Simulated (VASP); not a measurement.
# Si (P3m1) in VASP: further runs

The runs below take Si through single point, with LDA.

Program: VASP 6.6.1. These are calculated values, not measurements. Logs are shortened: lines on timing, memory, paths and dates and some standing lists are left out, and cuts for length are marked.

## 1. The cell of the first run

The structure is trigonal, space group P3m1 (No. 156). The conventional cell has a = 3.802 Å, b = 3.802 Å, c = 6.289 Å, α = 90.00°, β = 90.00°, γ = 120.00°. Si (site symmetry 3m) has 4 Si at 1.99 to 2.48 Å within 2.6 Å. Within 3.1 Å of Si (site symmetry 3m) lie 4 Si at 2.33 to 2.35 Å. Si (site symmetry 3m) has 4 Si at 1.99 to 2.33 Å within 2.6 Å. Within 3.1 Å of Si (site symmetry 3m) lie 4 Si at 2.35 to 2.48 Å.

## 2. Single point, LDA (atom 1 (Si) moved +0.360 Å along Cartesian [0 0 1])

Input file INCAR:

```
PREC     = Accurate       # precision mode
ENCUT    = 520            # plane-wave cutoff, eV
EDIFF    = 1E-7           # SCF threshold, eV
ISMEAR   = 0              # smearing method
SIGMA    = 0.03           # smearing width, eV
LREAL    = F              # projectors in reciprocal space
LASPH    = T              # aspherical terms in the spheres
NELM     = 60             # most SCF steps
ALGO     = Normal         # electronic algorithm
ISIF     = 2              # what is computed and relaxed
LWAVE    = F              # write WAVECAR
LCHARG   = F              # write CHGCAR
NBANDS   = 16             # bands
```

Input file KPOINTS:

```
regular mesh
0
Gamma
  12 12 6
```

Input file POSCAR:

```
Si
1.0
    3.8019754738      0.0000000000      0.0000000000
   -1.9009877369      3.2926073448      0.0000000000
    0.0000000000      0.0000000000      6.2891202194
Si
4
Direct
    0.3333333333      0.6666666667      0.1202750033
    0.6666666667      0.3333333333      0.5630332926
    0.3333333333      0.6666666667      0.4369667074
    0.6666666667      0.3333333333      0.9369667074
```

Potentials or basis: VASP PAW LDA potentials, release 64 (Si).

On the command line:

```console
cat potpaw_LDA.64/Si/POTCAR > POTCAR
mpirun -np 1 vasp_std > vasp.out
```

OUTCAR:

```text
PREC = Accurate
   ENCUT = 520
   EDIFF = 1E-7
   ISMEAR = 0
   LREAL = F
   LASPH = T
   NELM = 60
   ISIF = 2

 ion  position               nearest neighbor table
   1  0.333  0.667  0.120-   3 1.99   4 2.48   4 2.48   4 2.48
   2  0.667  0.333  0.563-   3 2.33   3 2.33   3 2.33   4 2.35
   3  0.333  0.667  0.437-   1 1.99   2 2.33   2 2.33   2 2.33
   4  0.667  0.333  0.937-   2 2.35   1 2.48   1 2.48   1 2.48

  LATTYP: Found a hexagonal cell.
 ALAT       =     3.8019754738
 C/A-ratio  =     1.6541716965

  Lattice vectors:

 A1 = (   3.8019754738,   0.0000000000,   0.0000000000)
 A2 = (  -1.9009877369,   3.2926073448,   0.0000000000)
 A3 = (   0.0000000000,   0.0000000000,   6.2891202194)

Analysis of symmetry for initial positions (statically):
=====================================================================
 Subroutine PRICEL returns:
 Original cell was already a primitive cell.

 Routine SETGRP: Setting up the symmetry group for a
 hexagonal supercell.

 Subroutine GETGRP returns: Found  6 space group operations
 (whereof  6 operations were pure point group operations)
 out of a pool of 24 trial point group operations.

The static configuration has the point symmetry C_3v.

Analysis of symmetry for dynamics (positions and initial velocities):
=====================================================================
 Subroutine PRICEL returns:
 Original cell was already a primitive cell.

 Routine SETGRP: Setting up the symmetry group for a
 hexagonal supercell.

 Subroutine GETGRP returns: Found  6 space group operations
 (whereof  6 operations were pure point group operations)
 out of a pool of 24 trial point group operations.

The dynamic configuration has the point symmetry C_3v.

 Subroutine INISYM returns: Found  6 space group operations
 (whereof  6 operations are pure point group operations),
 and found     1 'primitive' translations

----------------------------------------------------------------------------------------

                                     Primitive cell

  volume of cell :      78.7298

  direct lattice vectors                    reciprocal lattice vectors
     3.801975474  0.000000000  0.000000000     0.263021160  0.151855338  0.000000000
    -1.900987737  3.292607345  0.000000000     0.000000000  0.303710675  0.000000000
     0.000000000  0.000000000  6.289120219     0.000000000  0.000000000  0.159004752

  length of vectors
     3.801975474  3.801975474  6.289120219     0.303710675  0.303710675  0.159004752

  position of ions in fractional coordinates (direct lattice)
     0.333333333  0.666666667  0.120275003
     0.666666667  0.333333333  0.563033293
     0.333333333  0.666666667  0.436966707
     0.666666667  0.333333333  0.936966707

  ion indices of the primitive-cell ions
   primitive index   ion index
                 1           1
                 2           2
                 3           3
                 4           4

----------------------------------------------------------------------------------------

 KPOINTS: regular mesh

Automatic generation of k-mesh.
 Grid dimensions read from file:
 generate k-points for:   12   12    6

 Generating k-lattice:

  Cartesian coordinates                     Fractional coordinates (reciprocal lattice)
     0.021918430  0.012654611  0.000000000     0.083333333  0.000000000  0.000000000
     0.000000000  0.025309223  0.000000000     0.000000000  0.083333333  0.000000000
     0.000000000  0.000000000  0.026500792     0.000000000  0.000000000  0.166666667

  Length of vectors
     0.025309223  0.025309223  0.026500792

  Shift w.r.t. Gamma in fractional coordinates (k-lattice)
     0.000000000  0.000000000  0.000000000

 Subroutine IBZKPT returns following result:
 ===========================================

 Found    100 irreducible k-points:

 Following reciprocal coordinates:
            Coordinates               Weight
  0.000000  0.000000  0.000000      1.000000
  0.083333  0.000000  0.000000      6.000000
  0.166667 -0.000000  0.000000      6.000000
  0.250000  0.000000  0.000000      6.000000
  0.333333  0.000000  0.000000      6.000000
  0.416667  0.000000  0.000000      6.000000
[... 16 lines left out ...]
  0.166667 -0.000000  0.166667      6.000000
  0.000000  0.166667  0.166667      6.000000
 [... further k-points ...]
   k-points           NKPTS =    100   k-points in BZ     NKDIM =    100   number of bands    NBANDS=     16
   number of dos      NEDOS =    301   number of ions     NIONS =      4
   total plane-waves  NPLWV =  37632
   dimension x,y,z NGX =    28 NGY =   28 NGZ =   48
   dimension x,y,z NGXF=    56 NGYF=   56 NGZF=   96
   ions per type =               4
   NGX,Y,Z   is equivalent  to a cutoff of  12.24, 12.24, 12.69 a.u.
   NGXF,Y,Z  is equivalent  to a cutoff of  24.49, 24.49, 25.38 a.u.
 SYSTEM =  unknown system
   PREC   = accura    normal or accurate (medium, high low for compatibility)
   ISTART =      0    job   : 0-new  1-cont  2-samecut
   ICHARG =      2    charge: 1-file 2-atom 10-const
   ISPIN  =      1    spin polarized calculation?
   LNONCOLLINEAR =      F non collinear calculations
   LSORBIT =      F    spin-orbit coupling
   LASPH  =      T    aspherical Exc in radial PAW
   ENCUT  =  520.0 eV  38.22 Ry    6.18 a.u.   7.07  7.07 11.69*2*pi/ulx,y,z
   NELM   =     60;   NELMIN=  2; NELMDL= -5     # of ELM steps
   EDIFF  = 0.1E-06   stopping-criterion for ELM
   LREAL  =      F    real-space projection
   EDIFFG = 0.1E-05   stopping-criterion for IOM
   NSW    =      0    number of steps for IOM
   IBRION =     -1    ionic relax: 0-MD 1-quasi-New 2-CG
   NFREE  =      0    steps in history (QN), initial steepest desc. (CG)
   ISIF   =      2    stress and relaxation
   ISYM   =      2    0-nonsym 1-usesym 2-fastsym
   POTIM  = 0.5000    time-step for ionic-motion
   TEBEG  =    0.0;   TEEND  =   0.0 temperature during run
   PSTRESS=    0.0 pullay stress
   NELECT =      16.0000    total number of electrons
   NUPDOWN=      -1.0000    fix difference up-down
   EMIN   =  10.00;   EMAX   =-10.00  energy-range for DOS
   EFERMI =   0.00;   METHOD = LEGACY
   ISMEAR =     0;   SIGMA  =   0.03  broadening in eV -4-tet -1-fermi 0-gaus
   EFERMI_NEDOS =   21; number of points for ismear=-14 and -15
   IALGO  =     38    algorithm
   IMIX   =      4    mixing-type and parameters
     AMIX     =   0.40;   BMIX     =  1.00
     AMIX_MAG =   1.60;   BMIX_MAG =  1.00
  volume/ion in A,a.u.               =      19.68       132.82
  Fermi-wavevector in a.u.,A,eV,Ry     =   0.962502  1.818866 12.604582  0.926411
  Thomas-Fermi vector in A             =   2.091967
   LORBIT       =      0    0 simple, 1 ext, 2 COOP (PROOUT), +10 PAW based schemes
   GGA     = CA    functional components
   LHFCALC =     F    Hartree Fock is set to
   AEXX    =    0.0000 exact exchange contribution
   IVDW    =     0    specifies the selected vdW correction
   LEPSILON=     F    determine dielectric tensor
   LRPA    =     F    only Hartree local field effects (RPA)
 non-spin polarized calculation
 Gauss-broadening in eV      SIGMA  =   0.03
  energy-cutoff  :      520.00
  volume of cell :       78.73
 maximum number of plane-waves:      2138
   NGX = 15   NGY = 15   NGZ = 23

 number of electron      15.9999999 magnetization

 Free energy of the ion-electron system (eV)
  ---------------------------------------------------
  ext. energy  EPLUGINS =         0.00000000
  ---------------------------------------------------
  free energy    TOTEN  =       -22.49146654 eV

  energy without entropy =      -22.49097533  energy(sigma->0) =      -22.49122094

 E-fermi :   6.4502     XC(G=0):  -9.6728

 val. band max:        6.4337085896   @ k =   0.5000   0.0000   0.5000
 cond. band min:       6.4531248682   @ k =   0.5000   0.0000   0.3333
 fundamental gap:      0.0194162786
 Fermi energy:         6.4501818810

 k-point     1 :       0.0000    0.0000    0.0000
  band No.  band energies     occupation
      1      -6.3851      2.00000
      2      -3.3358      2.00000
      3      -1.9082      2.00000
      4       4.5091      2.00000
      5       4.5091      2.00000
      6       4.9130      2.00000
[... 8 lines left out ...]
     15      10.6385      0.00000
     16      11.9559      0.00000

 k-point     2 :       0.0833    0.0000    0.0000
  band No.  band energies     occupation
      1      -6.3053      2.00000
      2      -3.2524      2.00000
      3      -1.8677      2.00000
      4       3.8184      2.00000
      5       4.3384      2.00000
      6       4.8718      2.00000
[... 8 lines left out ...]
     15      10.8593      0.00000
     16      11.5787      0.00000

 k-point     3 :       0.1667   -0.0000    0.0000
  band No.  band energies     occupation
      1      -6.0687      2.00000
      2      -3.0042      2.00000
      3      -1.7683      2.00000
      4       2.6521      2.00000
      5       3.9603      2.00000
      6       4.5592      2.00000
[... 8 lines left out ...]
     15      11.3134      0.00000
     16      12.3215      0.00000

 k-point     4 :       0.2500    0.0000    0.0000
  band No.  band energies     occupation
      1      -5.6845      2.00000
      2      -2.5984      2.00000
      3      -1.6992      2.00000
      4       1.5838      2.00000
      5       3.5621      2.00000
      6       3.5940      2.00000
[... 8 lines left out ...]
     15      12.0478      0.00000
     16      12.4023      0.00000

 k-point     5 :       0.3333    0.0000    0.0000
  band No.  band energies     occupation
      1      -5.1770      2.00000
      2      -2.0676      2.00000
      3      -1.8428      2.00000
      4       0.9112      2.00000
      5       2.3692      2.00000
      6       3.2407      2.00000
[... 8 lines left out ...]
     15      13.0909      0.00000
     16      13.2270      0.00000

 k-point     6 :       0.4167    0.0000    0.0000
  band No.  band energies     occupation
      1      -4.6208      2.00000
      2      -2.3382      2.00000
      3      -1.4136      2.00000
      4       0.6637      2.00000
      5       1.4371      2.00000
      6       2.8834      2.00000
[... 8 lines left out ...]
     15      13.1710      0.00000
     16      14.1841      0.00000
[... 267 lines left out ...]
 k-point    21 :       0.0833    0.0000    0.1667
  band No.  band energies     occupation
      1      -6.2333      2.00000
      2      -3.7406      2.00000
      3      -1.2035      2.00000
      4       3.8317      2.00000
      5       4.2721      2.00000
      6       4.3866      2.00000
[... 8 lines left out ...]
     15      10.7385      0.00000
     16      11.7945      0.00000

 k-point    22 :       0.0000    0.0833    0.1667
  band No.  band energies     occupation
      1      -6.2333      2.00000
      2      -3.7406      2.00000
      3      -1.2035      2.00000
      4       3.8094      2.00000
      5       4.3042      2.00000
      6       4.3889      2.00000
[... 8 lines left out ...]
     15      10.6560      0.00000
     16      11.7807      0.00000

 k-point    23 :       0.1667   -0.0000    0.1667
  band No.  band energies     occupation
      1      -5.9972      2.00000
      2      -3.5088      2.00000
      3      -1.1039      2.00000
      4       2.7243      2.00000
      5       3.8381      2.00000
      6       4.0110      2.00000
[... 8 lines left out ...]
     15      11.3792      0.00000
     16      11.9450      0.00000

 k-point    24 :       0.0000    0.1667    0.1667
  band No.  band energies     occupation
      1      -5.9972      2.00000
      2      -3.5088      2.00000
      3      -1.1034      2.00000
      4       2.6897      2.00000
      5       3.9312      2.00000
      6       4.0134      2.00000
[... 8 lines left out ...]
     15      11.1672      0.00000
     16      12.2056      0.00000

 [... further k-points ...]

------------------------ aborting loop because EDIFF is reached ----------------------------------------

  FORCE on cell =-STRESS in cart. coord.  units (eV):
  Direction    XX          YY          ZZ          XY          YZ          ZX
  --------------------------------------------------------------------------------------
  -------------------------------------------------------------------------------------
  Total       -1.6518628     -1.6518628      8.7626925      0.0000000      0.0000000      0.0000000
  in kB      -33.6159515    -33.6159515    178.3236744      0.0000000      0.0000000      0.0000000
  external PRESSURE =      37.0305904 kB  Pullay stress =       0.0000000 kB

 VOLUME and BASIS-vectors are now :
 -----------------------------------------------------------------------------
  energy-cutoff  :      520.00
  volume of cell :       78.73
      direct lattice vectors                 reciprocal lattice vectors
     3.801975474  0.000000000  0.000000000     0.263021160  0.151855338  0.000000000
    -1.900987737  3.292607345  0.000000000     0.000000000  0.303710675  0.000000000
     0.000000000  0.000000000  6.289120219     0.000000000  0.000000000  0.159004752

 POSITION                                       TOTAL-FORCE (eV/Angst)
 -----------------------------------------------------------------------------------
     -0.00000      2.19507      0.75642        -0.000000      0.000000     -8.407280
      1.90099      1.09754      3.54098         0.000000      0.000000      0.567512
     -0.00000      2.19507      2.74814         0.000000      0.000000      5.787511
      1.90099      1.09754      5.89270         0.000000      0.000000      2.052258
 -----------------------------------------------------------------------------------
    total drift:                                0.000000     -0.000000      0.000002

  FREE ENERGIE OF THE ION-ELECTRON SYSTEM (eV)
  ---------------------------------------------------
  free  energy   TOTEN  =       -22.4914665429 eV

  energy  without entropy=      -22.4909753309  energy(sigma->0) =      -22.49122094
```

Wall time 3.1 min (1 thread of AMD EPYC 7R13, shared host); peak memory 0.18 GiB.

What came out:

| Item | Value |
| --- | --- |
| Free energy | -22.4915 eV |
| Pressure | 3.7 GPa |
| Largest force | 8.407 eV/Å |
| Band gap on the k mesh | zero (band 8 reaches 6.93 eV, above the bottom of band 9 at 6.22 eV) |

Forces in eV/Å, atoms in the order of the input:
```
Si   0.000  0.000 -8.407
Si   0.000  0.000  0.568
Si   0.000  0.000  5.788
Si   0.000  0.000  2.052
```

Levels at points of the mesh, in eV from the Fermi level:
| k point | band 6 | band 7 | band 8 | band 9 | band 10 | band 11 |
| --- | --- | --- | --- | --- | --- | --- |
| (0.00, 0.00, 0.00) | -1.54 | 0.48 | 0.48 | 0.86 | 1.35 | 1.35 |
| (0.50, 0.00, 0.00) | -3.83 | -3.48 | -1.03 | 0.05 | 1.87 | 2.00 |
| (0.00, 0.00, 0.50) | -1.71 | -0.35 | -0.35 | 1.12 | 2.29 | 2.29 |
| (0.50, 0.00, 0.50) | -3.21 | -2.71 | -1.87 | -0.02 | 0.53 | 1.15 |

Caveat: the cell differs from its parent crystal (atom 1 (Si) moved +0.360 Å along Cartesian [0 0 1]); forces of over 1 eV/Å act on the atoms, so gaps and moduli don't describe the material at rest.

## 3. Single point, LDA (atom 1 (Si) moved -0.270 Å along Cartesian [0 0 1])

Input file INCAR:

```
SYSTEM = Si
ALGO = Normal ; EDIFF = 1E-6
ENCUT = 520 ; GGA = CA
ISIF = 2 ; ISMEAR = 0
LASPH = .TRUE. ; LCHARG = .TRUE.
LELF = .TRUE. ; LREAL = .FALSE.
LVHAR = .TRUE. ; LWAVE = .FALSE.
NBANDS = 16 ; NELM = 60
PREC = Accurate ; SIGMA = 0.03
```

Input file KPOINTS:

```
k-points
0
G
  12 12 6
  0 0 0
```

POSCAR: that of step 2 with these lines changed.

```diff
@@ -8,3 +8,3 @@
 Direct
-    0.3333333333      0.6666666667      0.1202750033
+    0.3333333333      0.6666666667      0.0201020096
     0.6666666667      0.3333333333      0.5630332926
```

Potentials or basis: VASP PAW LDA potentials, release 64 (Si).

On the command line:

```console
cat potpaw_LDA.64/Si/POTCAR > POTCAR
mpirun -np 1 vasp_std > vasp.out
```

It took 2.7 min on 1 thread of AMD EPYC 7R13, shared host; peak memory 0.18 GiB.

Results (log left out):

| Item | Value |
| --- | --- |
| Free energy | -23.3897 eV |
| Pressure | 1.3 GPa |
| Largest force | 2.581 eV/Å |
| Band gap on the k mesh | zero (band 8 reaches 6.43 eV, above the bottom of band 9 at 6.21 eV) |

Forces in eV/Å, atoms in the order of the input:
```
Si   0.000  0.000  2.581
Si   0.000  0.000 -0.421
Si   0.000  0.000 -1.125
Si   0.000  0.000 -1.035
```

Stress tensor (GPa, compression positive):
```
 3.56  0.00  0.00
 0.00  3.56  0.00
 0.00  0.00 -3.29
```

Levels at points of the mesh, in eV from the Fermi level:
```csv
k point,band 4,band 5,band 6,band 7,band 8,band 9,band 10,band 11,band 12,band 13
"(0.00, 0.00, 0.00)",-1.98,-1.98,-0.30,-0.30,0.13,0.77,1.86,1.86,1.93,3.50
"(0.50, 0.00, 0.00)",-6.34,-4.55,-3.50,-2.83,-1.76,-0.08,2.07,3.35,3.42,3.90
"(0.00, 0.00, 0.50)",-3.69,-1.74,-1.74,-0.78,-0.78,1.02,1.94,2.37,2.37,3.10
"(0.50, 0.00, 0.50)",-7.23,-3.23,-2.58,-2.31,-1.94,0.39,0.73,1.15,1.63,5.53
```

Caveat: the cell differs from its parent crystal (atom 1 (Si) moved -0.270 Å along Cartesian [0 0 1]); forces of over 1 eV/Å act on the atoms, so gaps and moduli don't describe the material at rest.

[end of part 1 of 2]
